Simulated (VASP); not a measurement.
# CdS: forms and broadenings of the independent-particle spectrum

CdS, P3m1 (no. 156), 2 atoms in the cell. PBE, independent-particle dielectric function; PAW potentials Cd, S (PBE set).

## Input

INCAR.step1:
```
PREC = Accurate
ENCUT = 320
ISMEAR = 0
SIGMA = 0.02
EDIFF = 1E-8
LASPH = T
KPAR = 4
LWAVE = F
LCHARG = F
LEPSILON = T
```

INCAR.step2, as INCAR.step1 but for:
```
- LWAVE = F
- LEPSILON = T
+ LWAVE = T
+ NBANDS = 41
```

INCAR.step3:
```
PREC = Accurate
ENCUT = 320
ISMEAR = 0
SIGMA = 0.02
EDIFF = 1E-7
LASPH = T
KPAR = 4
LWAVE = F
LCHARG = F
LOPTICS = T
NBANDS = 41
NEDOS = 2000
CSHIFT = 0.1
ALGO = None
NELM = 1
ISTART = 1
```

INCAR.step4, as INCAR.step3 but for:
```
+ LNABLA = T
```

INCAR.step5, as INCAR.step4 but for:
```
- LNABLA = T
+ LPEAD = T
+ IPEAD = 3
```

INCAR.step6, as INCAR.step5 but for:
```
- IPEAD = 3
+ IPEAD = 1
```

INCAR.step7 changes the same tag again: IPEAD = 4.

INCAR.step8, as INCAR.step7 but for:
```
- CSHIFT = 0.1
- LPEAD = T
- IPEAD = 4
+ CSHIFT = 0.5
```

INCAR.step9, as INCAR.step8 but for:
```
- CSHIFT = 0.5
+ CSHIFT = 0.2
```

INCAR.step10 changes the same tag again: CSHIFT = 0.05.

INCAR.step11, as INCAR.step10 but for:
```
- ISMEAR = 0
- CSHIFT = 0.05
+ ISMEAR = -5
+ CSHIFT = 0.1
```

INCAR.step12, as INCAR.step11 but for:
```
- ISMEAR = -5
- SIGMA = 0.02
+ ISMEAR = 0
+ SIGMA = 0.2
```

INCAR.step13, as INCAR.step12 but for:
```
- SIGMA = 0.2
+ SIGMA = 0.02
+ OMEGAMAX = 12
```

INCAR.step14, as INCAR.step13 but for:
```
- OMEGAMAX = 12
+ OMEGAMAX = 60
```

KPOINTS:
```
k-points
0
Gamma
  8 8 6
```

POSCAR:
```
CdS
1.0
    4.2611695877      0.0000000000      0.0000000000
   -2.1305847939      3.6902811128      0.0000000000
    0.0000000000      0.0000000000      5.8041729400
Cd S
1 1
Direct
    0.0000000000      0.0000000000      0.4426919200
    0.6666666667      0.3333333333      0.4343080800
```

Commands (each step's output is kept before the next begins):
```
cat potpaw_PBE.64/Cd/POTCAR potpaw_PBE.64/S/POTCAR > POTCAR
cp INCAR.step1 INCAR
mpirun -np 4 vasp_std > vasp.out
rm WAVECAR CHG
cp INCAR.step2 INCAR
mpirun -np 4 vasp_std > vasp.out
cp INCAR.step3 INCAR
mpirun -np 4 vasp_std > vasp.out
cp INCAR.step4 INCAR
mpirun -np 4 vasp_std > vasp.out
cp INCAR.step5 INCAR
mpirun -np 4 vasp_std > vasp.out
cp INCAR.step6 INCAR
mpirun -np 4 vasp_std > vasp.out
cp INCAR.step7 INCAR
mpirun -np 4 vasp_std > vasp.out
cp INCAR.step8 INCAR
mpirun -np 4 vasp_std > vasp.out
cp INCAR.step9 INCAR
mpirun -np 4 vasp_std > vasp.out
cp INCAR.step10 INCAR
mpirun -np 4 vasp_std > vasp.out
cp INCAR.step11 INCAR
mpirun -np 4 vasp_std > vasp.out
cp INCAR.step12 INCAR
mpirun -np 4 vasp_std > vasp.out
cp INCAR.step13 INCAR
mpirun -np 4 vasp_std > vasp.out
cp INCAR.step14 INCAR
mpirun -np 4 vasp_std > vasp.out
```

## Result

- Direct gap on the mesh (eV): 1.47
- Gap on the mesh (eV): 1.47
- Bands: 41

One ground state, settings moved in the last step alone:

| Settings | ε at zero frequency | Mean energy of the absorption, weighted by Im ε (eV) | Time (s) |
|---|---|---|---|
| longitudinal form, CSHIFT 0.1 | 4.51 | 6.14 | 4 |
| transversal form (LNABLA) | 4.86 | 6.27 | 5 |
| finite differences (LPEAD), order 3 | 4.17 | 6.30 | 15 |
| finite differences (LPEAD), order 1 | 3.97 | 6.44 | 8 |
| finite differences (LPEAD), order 4 | 4.18 | 6.29 | 18 |
| CSHIFT 0.5 | 4.41 | 6.19 | 5 |
| CSHIFT 0.2 | 4.50 | 6.15 | 5 |
| CSHIFT 0.05 | 4.51 | 6.15 | 4 |
| tetrahedron method | 4.22 | 6.25 | 6 |
| SIGMA 0.2 | 4.52 | 6.14 | 5 |
| OMEGAMAX 12, which cuts the spectrum short | 4.32 | 6.12 | 5 |
| OMEGAMAX 60 | 4.51 | 6.14 | 4 |

The mean energy covers the spectrum up to 12 eV.

On the same mesh, density-functional perturbation theory with local fields gives ε = 4.23.

Limits: The 8×8×6 mesh is coarse for a spectrum: peaks stand apart that a denser mesh merges, and ε at zero frequency can be far too high; spin-orbit coupling is left out, which can matter with atoms this heavy; ε and the spectrum are means over the tensor's diagonal, which can differ by direction here.

VASP 6.6.1 took 330 s on 4 cores (Intel Xeon Platinum 8259CL @ 2.50GHz (Skylake/Cascade Lake)), a shared host.
